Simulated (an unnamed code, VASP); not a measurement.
# Cross-check of WO2 between VASP and the unnamed code, part 2 of 2

Wanted: the spread between two codes on one cell, functional and k mesh. Of the first pair: The structure shown is the start of the unnamed-code relaxation below; VASP solves that cell, so the two are compared at the walk's first step.

VASP 6.6.1 and the unnamed code.

So far: The starting structure; the unnamed code: relaxation, revPBE; VASP: single point, revPBE, start cell, pair 1.

## 4. Differences

Known differences besides the potentials themselves: the unnamed code cuts the interaction across the vacuum, VASP repeats the sheet with a dipole correction (LDIPOL); the data sets hold 26 valence electrons in the unnamed code (on its default PAW (the set named soft_2) files) and 18 in VASP; the cutoff is 420 eV in the unnamed code and 520 eV in VASP; the unnamed code makes its cores anew for this functional, VASP keeps those of its PBE data sets. Total energies have different zeros and are not compared.

Forces (eV/Å; atoms numbered as in POSCAR):

```csv
atom,"unnamed code x, y, z","VASP x, y, z"
W1,"0.000, 0.000, 0.000","0.000, 0.000, 0.000"
O2,"0.000, 0.000, -2.022","0.000, 0.000, -2.514"
O3,"0.000, 0.000, 2.022","0.000, 0.000, 2.514"
```

The forces differ by 232 meV/Å r.m.s., which is 19.6 % of the r.m.s. force of 1.185 eV/Å (both taken over all components). Where the cell holds vacuum, a pressure given here is an average over it and none of the material.

## 5. Further runs

Further runs change the set-up of one program: the unnamed code's method, potentials or start, or VASP's data sets, cutoff or form of LDA. The table gives that difference for each run.

```csv
run,r.m.s. force difference (meV/Å)
as above,232
VASP with the data sets W_sv and O,179
```

## 6. The unnamed code: relaxation, revPBE

This run makes the geometry at which the two programs are then compared.

The structure compared here is the end of the unnamed-code relaxation.

This is the run of step 2 again, met here at its other cell.

## 7. VASP: single point, revPBE, relaxed cell, pair 2

The same cell, functional, mesh and smearing now go to VASP, with its own data sets.

The input, INCAR:

```
SYSTEM = WO2
PREC = Accurate
ENCUT = 520
EDIFF = 1E-06
NELM = 120
ISMEAR = -1
SIGMA = 0.05
LREAL = .FALSE.
ALGO = Normal
GGA = RE
NBANDS = 15
LASPH = .TRUE.
LORBIT = 11
LWAVE = .FALSE.
LCHARG = .FALSE.
ISIF = 2
LDIPOL = .TRUE.
IDIPOL = 3
DIPOL = 0.5 0.5 0.331
LVHAR = .TRUE.
GGA_COMPAT = .FALSE.
EFERMI = MIDGAP
NELMDL = -8
```

The input, POSCAR:

```
WO2
1.0
    2.8437510841     -0.0000000032      0.0000000000
   -1.4218755393      2.4627606825      0.0000000000
    0.0000000000      0.0000000000     28.8705645850
W O
1 2
Direct
    0.0000000000      0.0000000000      0.3312197090
    0.3333333333      0.6666666667      0.2882354613
    0.3333333333      0.6666666667      0.3742039567
```

The input, KPOINTS:

```
Automatic mesh
0
Gamma
10 10 1
0 0 0
```

The projector-augmented-wave data sets are W and O (PBE family, release 64).

Run with:

```console
$ mpirun -np 1 vasp_std
```

Numbers of over 12 decimals in the logs are rounded to 6 here.

What it wrote:

```text
[banner, memory and clock lines left out]
running    1 mpi-ranks, on    1 nodes
[...]
[... a notice as in an earlier step ...]

 LDA part: xc-table for (Slater+PW92), standard interpolation
 POSCAR, INCAR and KPOINTS ok, starting setup
[...]
entering main loop
       N       E                     dE             d eps       ncg     rms          rms(c)
DAV:   1     0.167600949450E+03    0.16760E+03   -0.65929E+03   436   0.879E+02
DAV:   2    -0.922662967292E+01   -0.17683E+03   -0.16193E+03   719   0.205E+02
DAV:   3    -0.318571173697E+02   -0.22630E+02   -0.22389E+02   609   0.965E+01
DAV:   4    -0.322223999105E+02   -0.36528E+00   -0.36410E+00   490   0.142E+01
[...]
DAV:  20    -0.275947685588E+02   -0.82237E-05   -0.30635E-07   450   0.242E-03    0.398E-03
DAV:  21    -0.275947706679E+02   -0.21091E-05   -0.69118E-08   434   0.177E-03    0.168E-03
DAV:  22    -0.275947712747E+02   -0.60683E-06   -0.19586E-08   448   0.826E-04
   1 F= -.27594771E+02 E0= -.27594771E+02  d E =-.210385E-07
```

Hardware: 1 MPI rank of Intel Xeon Platinum 8259CL at 2.50GHz (Skylake/Cascade Lake), shared host.

OUTCAR, selected parts (step 7):

```text
  Total        0.0081815      0.0081815      0.2520941     -0.0000000     -0.0000000     -0.0000000
  in kB        0.0648301      0.0648301      1.9975800     -0.0000000     -0.0000000     -0.0000000
  external PRESSURE =       0.7090801 kB  Pullay stress =       0.0000000 kB

 POSITION                                       TOTAL-FORCE (eV/Angst)
 -----------------------------------------------------------------------------------
      0.00000      0.00000      9.56250         0.000000     -0.000000     -0.000000
      0.00000      1.64184      8.32152        -0.000000      0.000000     -0.125447
      0.00000      1.64184     10.80348        -0.000000      0.000000      0.125447
 -----------------------------------------------------------------------------------
    total drift:                                0.000000     -0.000000     -0.000005

  FREE ENERGIE OF THE ION-ELECTRON SYSTEM (eV)
  ---------------------------------------------------
  free  energy   TOTEN  =       -27.5947712747 eV

  energy  without entropy=      -27.5947712537  energy(sigma->0) =      -27.59477126

[... 1 part as in an earlier step ...]

[... 2 further parts left out ...]
[key lines of the parts left out:]
E-fermi :  -3.6506
```

## 8. Comparison

What differs besides the data sets and the points named for the pairs above, as far as they apply: the data sets hold 26 valence electrons in the unnamed code (on its default PAW (the set named soft_2) files) and 18 in VASP. Total energies have different zeros and are not compared.

The two programs side by side:

```csv
quantity,unnamed code,VASP,difference
gap on the k mesh (eV),1.566,1.514,+0.051
```

Forces (eV/Å; atoms numbered as in POSCAR):

```csv
atom,"unnamed code x, y, z","VASP x, y, z"
W1,"0.000, 0.000, 0.000","0.000, 0.000, 0.000"
O2,"0.000, 0.000, -0.001","0.000, 0.000, -0.125"
O3,"0.000, 0.000, 0.001","0.000, 0.000, 0.125"
```

The forces differ by 59 meV/Å r.m.s., where the r.m.s. force is 0.001 eV/Å in the unnamed code and 0.059 eV/Å in VASP: the atoms lie near their places of rest in the unnamed code, so a percentage would say little (all taken over all components). A gap on the mesh is an upper bound, since the band edges may lie between its points; neither run holds spin-orbit coupling, which can move the band edges of a compound of W. Where the cell holds vacuum, a pressure given here is an average over it and none of the material.

## 9. Outcome

- r.m.s. force difference (single point, revPBE, start cell, pair 1): 20 % of the r.m.s. force
- r.m.s. force difference (single point, revPBE, relaxed cell, pair 2): 59 meV/Å
- difference in gap on the k mesh (single point, revPBE, relaxed cell, pair 2): 0.051 eV

In words: The r.m.s. force difference is 20 % of the r.m.s. force (single point, revPBE, start cell, pair 1), beyond the 3 % picked in this series as the mark of a large difference. The data sets hold unlike numbers of valence electrons (26 in the unnamed code and 18 in VASP), so part of the differences may come from the potentials. For single point, revPBE, start cell, pair 1, no further run moves any of the tabulated differences by more than a quarter of its size. What causes the difference of the single point, revPBE, relaxed cell, pair 2 pair stays open here. How closely two codes agree says nothing of how well the functional describes the real material.

[Lines on the potential files, build, host, timing and source positions are cut from VASP's logs without a mark.]

[Logs are printed without paths, hosts, clocks, repeated set-up lines and the standing remarks that a program may print on its own settings, such as how far it seeks lower states.]

[Hosts, paths, dates, database ids (printed as entryN), source tags and the programs' standing remarks are cut or masked in the printed files.]

[VASP runs that did not converge can be left out without a line of their own.]
